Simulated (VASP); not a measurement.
# CsCdCl3 (R-3m) in VASP: notebook

The runs below take CsCdCl3 through single point, with r2SCAN.

Everything below comes from runs of VASP 6.6.1. Logs are shortened: lines on timing, memory, paths and dates and some standing lists are left out, and cuts for length are marked.

### 1 The cell of the first run

Symmetry: R-3m, No. 166, trigonal system. Conventional cell: a = 9.265 Å, b = 9.265 Å, c = 5.674 Å, α = 90.00°, β = 90.00°, γ = 120.00°. Cs (site symmetry -3m) has 2 Cd at 2.84 Å and 6 Cl at 3.28 Å within 3.7 Å. Cd (site symmetry -3m) has 2 Cs at 2.84 Å and 6 Cl at 2.84 Å within 3.7 Å. Within 3.7 Å of Cl (site symmetry 2/m) lie 2 Cd at 2.84 Å and 2 Cs at 3.28 Å and 4 Cl at 3.28 Å.

### 2 Single point, r2SCAN

POSCAR reads:

```
CsCdCl3
1.0
    5.4596578829     -1.0919315766     -1.0919315766
   -1.0919315766      5.4596578829     -1.0919315766
   -1.0919315766     -1.0919315766      5.4596578829
Cs Cd Cl
1 1 3
Direct
    0.0000000000      0.0000000000      0.0000000000
    0.5000000000      0.5000000000      0.5000000000
    0.0000000000      0.5000000000      0.5000000000
    0.5000000000      0.0000000000      0.5000000000
    0.5000000000      0.5000000000      0.0000000000
```

INCAR.step1 reads:

```
SYSTEM = CsCdCl3
PREC     = Accurate       ! precision mode
ENCUT    = 520            ! plane-wave cutoff, eV
ISMEAR   = 0              ! smearing method
SIGMA    = 0.05           ! smearing width, eV
LREAL    = .FALSE.        ! projectors in reciprocal space
LASPH    = .TRUE.         ! aspherical terms in the spheres
NELM     = 80             ! most SCF steps
NBANDS   = 29             ! bands
GGA      = PE             ! functional
ALGO     = Normal         ! electronic algorithm
EDIFF    = 1E-4           ! SCF threshold, eV
LWAVE    = .TRUE.         ! write WAVECAR
LCHARG   = .FALSE.        ! write CHGCAR
```

INCAR.step2 reads:

```
SYSTEM = CsCdCl3
PREC     = Accurate       ! precision mode
ENCUT    = 520            ! plane-wave cutoff, eV
EDIFF    = 1E-6           ! SCF threshold, eV
ISMEAR   = 0              ! smearing method
SIGMA    = 0.05           ! smearing width, eV
LREAL    = .FALSE.        ! projectors in reciprocal space
LASPH    = .TRUE.         ! aspherical terms in the spheres
NELM     = 80             ! most SCF steps
ALGO     = Normal         ! electronic algorithm
ISIF     = 2              ! what is computed and relaxed
LWAVE    = .FALSE.        ! write WAVECAR
LCHARG   = .TRUE.         ! write CHGCAR
METAGGA  = R2SCAN         ! meta-GGA
LMIXTAU  = .TRUE.       
LELF     = .TRUE.         ! ELF
LVHAR    = .TRUE.       
NBANDS   = 29             ! bands
ISTART   = 1
```

KPOINTS reads:

```
regular mesh
0
G
  6 6 6
  0 0 0
```

Potentials or basis: VASP PAW PBE potentials, release 64 (Cs_sv, Cd, Cl).

Started as:

```console
> cat potpaw_PBE.64/Cs_sv/POTCAR potpaw_PBE.64/Cd/POTCAR potpaw_PBE.64/Cl/POTCAR > POTCAR
> cp INCAR.step1 INCAR
> mpirun -np 1 vasp_std > vasp.out
> cp INCAR.step2 INCAR
> mpirun -np 1 vasp_std > vasp.out
```

OUTCAR:

```text
SYSTEM = CsCdCl3
   PREC = Accurate
   ENCUT = 520
   EDIFF = 1E-6
   ISMEAR = 0
   LREAL = .FALSE.
   LASPH = .TRUE.
   NELM = 80
   ISIF = 2
   METAGGA = R2SCAN
   ISTART = 1

 ion  position               nearest neighbor table
   1  0.000  0.000  0.000-   2 2.84   2 2.84
   2  0.500  0.500  0.500-   1 2.84   1 2.84   4 2.84   5 2.84   5 2.84   4 2.84   3 2.84   3 2.84

   3  0.000  0.500  0.500-   2 2.84   2 2.84
   4  0.500  0.000  0.500-   2 2.84   2 2.84
   5  0.500  0.500  0.000-   2 2.84   2 2.84

  LATTYP: Found a body centered cubic cell.
 ALAT       =     6.5515894595

  Lattice vectors:

 A1 = (   5.4596578829,  -1.0919315766,  -1.0919315766)
 A2 = (  -1.0919315766,   5.4596578829,  -1.0919315766)
 A3 = (  -1.0919315766,  -1.0919315766,   5.4596578829)

Analysis of symmetry for initial positions (statically):
=====================================================================
 Subroutine PRICEL returns:
 Original cell was already a primitive cell.

 Routine SETGRP: Setting up the symmetry group for a
 body centered cubic supercell.

 Subroutine GETGRP returns: Found 12 space group operations
 (whereof 12 operations were pure point group operations)
 out of a pool of 48 trial point group operations.

The static configuration has the point symmetry D_3d.

Analysis of symmetry for dynamics (positions and initial velocities):
=====================================================================
 Subroutine PRICEL returns:
 Original cell was already a primitive cell.

 Routine SETGRP: Setting up the symmetry group for a
 body centered cubic supercell.

 Subroutine GETGRP returns: Found 12 space group operations
 (whereof 12 operations were pure point group operations)
 out of a pool of 48 trial point group operations.

The dynamic configuration has the point symmetry D_3d.

 Subroutine INISYM returns: Found 12 space group operations
 (whereof 12 operations are pure point group operations),
 and found     1 'primitive' translations

----------------------------------------------------------------------------------------

                                     Primitive cell

  volume of cell :     140.6080

  direct lattice vectors                    reciprocal lattice vectors
     5.459657883 -1.091931577 -1.091931577     0.203512955  0.050878239  0.050878239
    -1.091931577  5.459657883 -1.091931577     0.050878239  0.203512955  0.050878239
    -1.091931577 -1.091931577  5.459657883     0.050878239  0.050878239  0.203512955

  length of vectors
     5.673842907  5.673842907  5.673842907     0.215858086  0.215858086  0.215858086

  position of ions in fractional coordinates (direct lattice)
     0.000000000  0.000000000  0.000000000
     0.500000000  0.500000000  0.500000000
     1.000000000  0.500000000  0.500000000
     0.500000000  1.000000000  0.500000000
     0.500000000  0.500000000  1.000000000

  ion indices of the primitive-cell ions
   primitive index   ion index
                 1           1
                 2           2
                 3           3
                 4           4
                 5           5

----------------------------------------------------------------------------------------

 KPOINTS: regular mesh

Automatic generation of k-mesh.
 Grid dimensions read from file:
 generate k-points for:    6    6    6

 Generating k-lattice:

  Cartesian coordinates                     Fractional coordinates (reciprocal lattice)
     0.033918826  0.008479706  0.008479706     0.166666667 -0.000000000 -0.000000000
     0.008479706  0.033918826  0.008479706    -0.000000000  0.166666667 -0.000000000
     0.008479706  0.008479706  0.033918826    -0.000000000 -0.000000000  0.166666667

  Length of vectors
     0.035976348  0.035976348  0.035976348

  Shift w.r.t. Gamma in fractional coordinates (k-lattice)
     0.000000000  0.000000000  0.000000000

 Subroutine IBZKPT returns following result:
 ===========================================

 Found     32 irreducible k-points:

 Following reciprocal coordinates:
            Coordinates               Weight
  0.000000  0.000000  0.000000      1.000000
  0.166667  0.000000  0.000000      6.000000
  0.166667  0.000000 -0.166667      6.000000
  0.333333  0.000000  0.000000      6.000000
  0.333333  0.000000 -0.333333      6.000000
  0.500000  0.000000  0.000000      3.000000
[... 16 lines left out ...]
  0.166667 -0.166667  0.333333     12.000000
  0.500000  0.500000  0.166667      6.000000
 [... further k-points ...]
   k-points           NKPTS =     32   k-points in BZ     NKDIM =     32   number of bands    NBANDS=     29
   number of dos      NEDOS =    301   number of ions     NIONS =      5
   total plane-waves  NPLWV =  74088
   dimension x,y,z NGX =    42 NGY =   42 NGZ =   42
   dimension x,y,z NGXF=    84 NGYF=   84 NGZF=   84
   ions per type =               1   1   3
   NGX,Y,Z   is equivalent  to a cutoff of  12.31, 12.31, 12.31 a.u.
   NGXF,Y,Z  is equivalent  to a cutoff of  24.61, 24.61, 24.61 a.u.
 SYSTEM =  CsCdCl3
   PREC   = accura    normal or accurate (medium, high low for compatibility)
   ISTART =      1    job   : 0-new  1-cont  2-samecut
   ICHARG =      0    charge: 1-file 2-atom 10-const
   ISPIN  =      1    spin polarized calculation?
   LNONCOLLINEAR =      F non collinear calculations
   LSORBIT =      F    spin-orbit coupling
   LASPH  =      T    aspherical Exc in radial PAW
   ENCUT  =  520.0 eV  38.22 Ry    6.18 a.u.  10.55 10.55 10.55*2*pi/ulx,y,z
   NELM   =     80;   NELMIN=  2; NELMDL=  0     # of ELM steps
   EDIFF  = 0.1E-05   stopping-criterion for ELM
   LREAL  =      F    real-space projection
   EDIFFG = 0.1E-04   stopping-criterion for IOM
   NSW    =      0    number of steps for IOM
   IBRION =     -1    ionic relax: 0-MD 1-quasi-New 2-CG
   NFREE  =      0    steps in history (QN), initial steepest desc. (CG)
   ISIF   =      2    stress and relaxation
   ISYM   =      2    0-nonsym 1-usesym 2-fastsym
   POTIM  = 0.5000    time-step for ionic-motion
   TEBEG  =    0.0;   TEEND  =   0.0 temperature during run
   PSTRESS=    0.0 pullay stress
   NELECT =      42.0000    total number of electrons
   NUPDOWN=      -1.0000    fix difference up-down
   EMIN   =  10.00;   EMAX   =-10.00  energy-range for DOS
   EFERMI =   0.00;   METHOD = LEGACY
   ISMEAR =     0;   SIGMA  =   0.05  broadening in eV -4-tet -1-fermi 0-gaus
   EFERMI_NEDOS =   21; number of points for ismear=-14 and -15
   IALGO  =     38    algorithm
   IMIX   =      4    mixing-type and parameters
     AMIX     =   0.40;   BMIX     =  1.00
     AMIX_MAG =   1.60;   BMIX_MAG =  1.00
  volume/ion in A,a.u.               =      28.12       189.77
  Fermi-wavevector in a.u.,A,eV,Ry     =   1.094346  2.068014 16.294239  1.197593
  Thomas-Fermi vector in A             =   2.230649
   LORBIT       =      0    0 simple, 1 ext, 2 COOP (PROOUT), +10 PAW based schemes
   METAGGA = R2SCAN    functional components
   LHFCALC =     F    Hartree Fock is set to
   AEXX    =    0.0000 exact exchange contribution
   IVDW    =     0    specifies the selected vdW correction
   LEPSILON=     F    determine dielectric tensor
   LRPA    =     F    only Hartree local field effects (RPA)
 non-spin polarized calculation
 Gauss-broadening in eV      SIGMA  =   0.05
  energy-cutoff  :      520.00
  volume of cell :      140.61
 maximum number of plane-waves:      3811
   NGX = 21   NGY = 21   NGZ = 21

 number of electron      42.0000002 magnetization

 Free energy of the ion-electron system (eV)
  ---------------------------------------------------
  ext. energy  EPLUGINS =         0.00000000
  ---------------------------------------------------
  free energy    TOTEN  =       -68.06008739 eV

  energy without entropy =      -68.05947316  energy(sigma->0) =      -68.05978028

 E-fermi :   0.6616     XC(G=0):  -9.1336

 val. band max:        0.6403771686   @ k =   0.5000   0.5000   0.5000
 cond. band min:       0.7412778692   @ k =   0.1667   0.0000   0.0000
 fundamental gap:      0.1009007005
 Fermi energy:         0.6615988763

 k-point     1 :       0.0000    0.0000    0.0000
  band No.  band energies     occupation
      1     -20.8669      2.00000
      2     -14.0024      2.00000
      3     -13.3194      2.00000
      4     -13.3194      2.00000
      5      -8.5518      2.00000
      6      -8.3976      2.00000
[... 21 lines left out ...]
     28      10.5020      0.00000
     29      10.7832      0.00000

 k-point     2 :       0.1667    0.0000    0.0000
  band No.  band energies     occupation
      1     -20.8557      2.00000
      2     -13.9760      2.00000
      3     -13.3572      2.00000
      4     -13.3330      2.00000
      5      -9.2333      2.00000
      6      -8.4604      2.00000
[... 21 lines left out ...]
     28       8.8079      0.00000
     29       9.9793      0.00000

 k-point     3 :       0.1667    0.0000   -0.1667
  band No.  band energies     occupation
      1     -20.8643      2.00000
      2     -13.9661      2.00000
      3     -13.3625      2.00000
      4     -13.3198      2.00000
      5      -8.5621      2.00000
      6      -8.4535      2.00000
[... 21 lines left out ...]
     28       9.6349      0.00000
     29       9.8926      0.00000

 k-point     4 :       0.3333    0.0000    0.0000
  band No.  band energies     occupation
      1     -20.8332      2.00000
      2     -13.9114      2.00000
      3     -13.4463      2.00000
      4     -13.3598      2.00000
      5      -9.7486      2.00000
      6      -8.5792      2.00000
[... 21 lines left out ...]
     28       9.3671      0.00000
     29       9.3755      0.00000

 k-point     5 :       0.3333    0.0000   -0.3333
  band No.  band energies     occupation
      1     -20.8591      2.00000
      2     -13.8672      2.00000
      3     -13.4753      2.00000
      4     -13.3204      2.00000
      5      -8.5879      2.00000
      6      -8.5102      2.00000
[... 21 lines left out ...]
     28       8.8479      0.00000
     29       9.4416      0.00000
[... 510 lines left out ...]
     28       9.1430      0.00000
     29       9.3384      0.00000

 k-point    22 :      -0.3333    0.3333    0.1667
  band No.  band energies     occupation
      1     -20.8502      2.00000
      2     -13.8546      2.00000
      3     -13.5367      2.00000
      4     -13.2362      2.00000
      5      -9.1999      2.00000
      6      -8.5409      2.00000
[... 21 lines left out ...]
     28       8.7459      0.00000
     29       9.4405      0.00000

 k-point    23 :       0.1667   -0.1667    0.3333
  band No.  band energies     occupation
      1     -20.8329      2.00000
      2     -13.8836      2.00000
      3     -13.5322      2.00000
      4     -13.2484      2.00000
      5      -9.7547      2.00000
      6      -8.5967      2.00000
[... 21 lines left out ...]
     28       8.9321      0.00000
     29       9.5349      0.00000

 k-point    24 :       0.5000    0.5000    0.1667
  band No.  band energies     occupation
      1     -20.8484      2.00000
      2     -13.7658      2.00000
      3     -13.6326      2.00000
      4     -13.2166      2.00000
      5      -9.1841      2.00000
      6      -8.5773      2.00000
[... 21 lines left out ...]
     28       8.7177      0.00000
     29       9.2663      0.00000

 [... further k-points ...]

------------------------ aborting loop because EDIFF is reached ----------------------------------------

  FORCE on cell =-STRESS in cart. coord.  units (eV):
  Direction    XX          YY          ZZ          XY          YZ          ZX
  --------------------------------------------------------------------------------------
  -------------------------------------------------------------------------------------
  Total        3.4825854      3.4825854      3.4825854      5.7841152      5.7841152      5.7841152
  in kB       39.6828015     39.6828015     39.6828015     65.9079013     65.9079013     65.9079013
  external PRESSURE =      39.6828015 kB  Pullay stress =       0.0000000 kB

 VOLUME and BASIS-vectors are now :
 -----------------------------------------------------------------------------
  energy-cutoff  :      520.00
  volume of cell :      140.61
      direct lattice vectors                 reciprocal lattice vectors
     5.459657883 -1.091931577 -1.091931577     0.203512955  0.050878239  0.050878239
    -1.091931577  5.459657883 -1.091931577     0.050878239  0.203512955  0.050878239
    -1.091931577 -1.091931577  5.459657883     0.050878239  0.050878239  0.203512955

 POSITION                                       TOTAL-FORCE (eV/Angst)
 -----------------------------------------------------------------------------------
      0.00000      0.00000      0.00000         0.000000     -0.000000     -0.000000
      1.63790      1.63790      1.63790        -0.000000      0.000000      0.000000
     -1.09193      2.18386      2.18386         0.000000     -0.000000      0.000000
      2.18386     -1.09193      2.18386         0.000000      0.000000     -0.000000
      2.18386      2.18386     -1.09193         0.000000     -0.000000     -0.000000
 -----------------------------------------------------------------------------------
    total drift:                                0.000000     -0.000000     -0.000000

  FREE ENERGIE OF THE ION-ELECTRON SYSTEM (eV)
  ---------------------------------------------------
  free  energy   TOTEN  =       -68.0600873914 eV

  energy  without entropy=      -68.0594731597  energy(sigma->0) =      -68.05978028
```

Run time: 7.2 min. Hardware: 1 thread of Oxide Virtual Turin-like, shared host; peak memory 0.33 GiB.

Results:

```yaml
Free_energy: -68.0601 eV
Pressure: 4.0 GPa
Band_gap_on_the_k_mesh: zero (filled and empty bands overlap)
```

Caveat: the PAW data sets were made with another functional, which shifts forces and pressure a little; spin-orbit coupling is left out, which moves the levels of the heavy elements.

### 3 Single point, r2SCAN

Changes to POSCAR since step 2:

```diff
@@ -2,5 +2,5 @@
 1.0
-    5.4596578829     -1.0919315766     -1.0919315766
-   -1.0919315766      5.4596578829     -1.0919315766
-   -1.0919315766     -1.0919315766      5.4596578829
+    5.5029903135      1.3757475784      1.3757475784
+    1.3757475784      5.5029903135      1.3757475784
+    1.3757475784      1.3757475784      5.5029903135
 Cs Cd Cl
```

INCAR.step1 reads:

```
  PREC = Accurate
  ENCUT = 520
  ISMEAR = 0
  SIGMA = 0.05
  LREAL = False
  LASPH = True
  NELM = 100
  NBANDS = 29
  GGA = PE
  ALGO = Normal
  EDIFF = 1E-4
  LWAVE = True
  LCHARG = False
```

INCAR.step2 reads:

```
  PREC = Accurate
  ENCUT = 520
  EDIFF = 1E-6
  ISMEAR = 0
  SIGMA = 0.05
  LREAL = False
  LASPH = True
  NELM = 100
  ALGO = Normal
  ISIF = 2
  LWAVE = False
  LCHARG = False
  METAGGA = R2SCAN
  LMIXTAU = True
  NBANDS = 29
  ISTART = 1
```

KPOINTS reads:

```
regular mesh
0
Gamma
  6 6 6
```

Potentials or basis: VASP PAW PBE potentials, release 64 (Cs_sv, Cd, Cl).

Started as:

```console
> cat potpaw_PBE.64/Cs_sv/POTCAR potpaw_PBE.64/Cd/POTCAR potpaw_PBE.64/Cl/POTCAR > POTCAR
> cp INCAR.step1 INCAR
> mpirun -np 1 vasp_std > vasp.out
> cp INCAR.step2 INCAR
> mpirun -np 1 vasp_std > vasp.out
```

It took 12 min on 1 thread of Oxide Virtual Turin-like, shared host; peak memory 0.41 GiB.

It converged, with:

| Item | Value |
| --- | --- |
| Free energy | -65.9291 eV |
| Pressure | 11.2 GPa |
| Band gap on the k mesh | zero (band 21 reaches 1.97 eV, above the bottom of band 22 at 1.57 eV) |

Stress tensor (GPa, compression positive):
```
 11.24 -10.33 -10.33
-10.33  11.24 -10.33
-10.33 -10.33  11.24
```

Levels at points of the mesh, in eV from the Fermi level:
```csv
k point,band 19,band 20,band 21,band 22,band 23,band 24
"(0.00, 0.00, 0.00)",-1.57,-1.33,0.17,0.17,4.17,4.61
"(0.50, 0.00, 0.00)",-2.58,-1.37,-0.37,0.29,2.70,4.45
"(0.50, 0.50, 0.50)",-1.31,0.19,0.19,2.10,3.44,3.44
"(0.50, 0.50, 0.00)",-2.56,-1.39,-0.33,1.36,3.62,3.92
```

Caveat: the PAW data sets were made with another functional, which shifts forces and pressure a little; spin-orbit coupling is left out, which moves the levels of the heavy elements.

### 4 Single point, r2SCAN

Changes to POSCAR since step 3:

```diff
@@ -2,5 +2,5 @@
 1.0
-    5.5029903135      1.3757475784      1.3757475784
-    1.3757475784      5.5029903135      1.3757475784
-    1.3757475784      1.3757475784      5.5029903135
+    5.2654068030     -0.5634568166     -0.5634568166
+   -0.5634568166      5.2654068030     -0.5634568166
+   -0.5634568166     -0.5634568166      5.2654068030
 Cs Cd Cl
```

INCAR.step1 reads:

```
SYSTEM = CsCdCl3
ALGO = Normal
EDIFF = 1E-4
ENCUT = 520
GGA = PE
ISMEAR = 0
LASPH = .True.
LCHARG = .False.
LREAL = .False.
LWAVE = .True.
NBANDS = 29
NELM = 60
PREC = Accurate
SIGMA = 0.05
```

INCAR.step2 reads:

```
SYSTEM = CsCdCl3
ALGO = Normal
EDIFF = 1E-7
ENCUT = 520
ISIF = 2
ISMEAR = 0
ISTART = 1
LASPH = .True.
LCHARG = .False.
LMIXTAU = .True.
LREAL = .False.
LWAVE = .False.
METAGGA = R2SCAN
NBANDS = 29
NELM = 60
PREC = Accurate
SIGMA = 0.05
```

KPOINTS reads:

```
k-points
0
Gamma
  6 6 6
  0 0 0
```

Started as:

```console
> cat potpaw_PBE.64/Cs_sv/POTCAR potpaw_PBE.64/Cd/POTCAR potpaw_PBE.64/Cl/POTCAR > POTCAR
> cp INCAR.step1 INCAR
> mpirun -np 1 vasp_std > vasp.out
> cp INCAR.step2 INCAR
> mpirun -np 1 vasp_std > vasp.out
```

Run time: 7.3 min. Hardware: 1 thread of Oxide Virtual Turin-like, shared host; peak memory 0.3 GiB.

It converged, with:

```
Free energy            : -71.0406 eV
Pressure               : 2.2 GPa
Band gap on the k mesh : 1.39 eV, indirect (least direct gap 1.66 eV)
```

Stress tensor (GPa, compression positive):
```
2.18 3.36 3.36
3.36 2.18 3.36
3.36 3.36 2.18
```

Levels at points of the mesh, in eV from the valence-band top:
```tsv
k point	band 17	band 18	band 19	band 20	band 21	band 22	band 23	band 24	band 25	band 26
(0.00, 0.00, 0.00)	-1.38	-1.38	-0.31	-0.27	-0.27	1.39	6.04	6.04	6.17	8.32
(0.50, 0.00, 0.00)	-1.78	-1.28	-1.21	-1.03	-0.38	3.95	6.50	7.17	7.42	8.35
(0.50, 0.50, 0.00)	-1.33	-1.19	-1.13	-0.82	-0.06	5.33	6.92	7.75	8.08	8.62
(0.50, 0.50, 0.50)	-0.88	-0.88	-0.19	0.00	0.00	4.65	6.90	6.90	7.20	8.28
```

Caveat: the PAW data sets were made with another functional, which shifts forces and pressure a little; spin-orbit coupling is left out, which moves the levels of the heavy elements. A k mesh can miss the band edges.

[end of part 1 of 2]
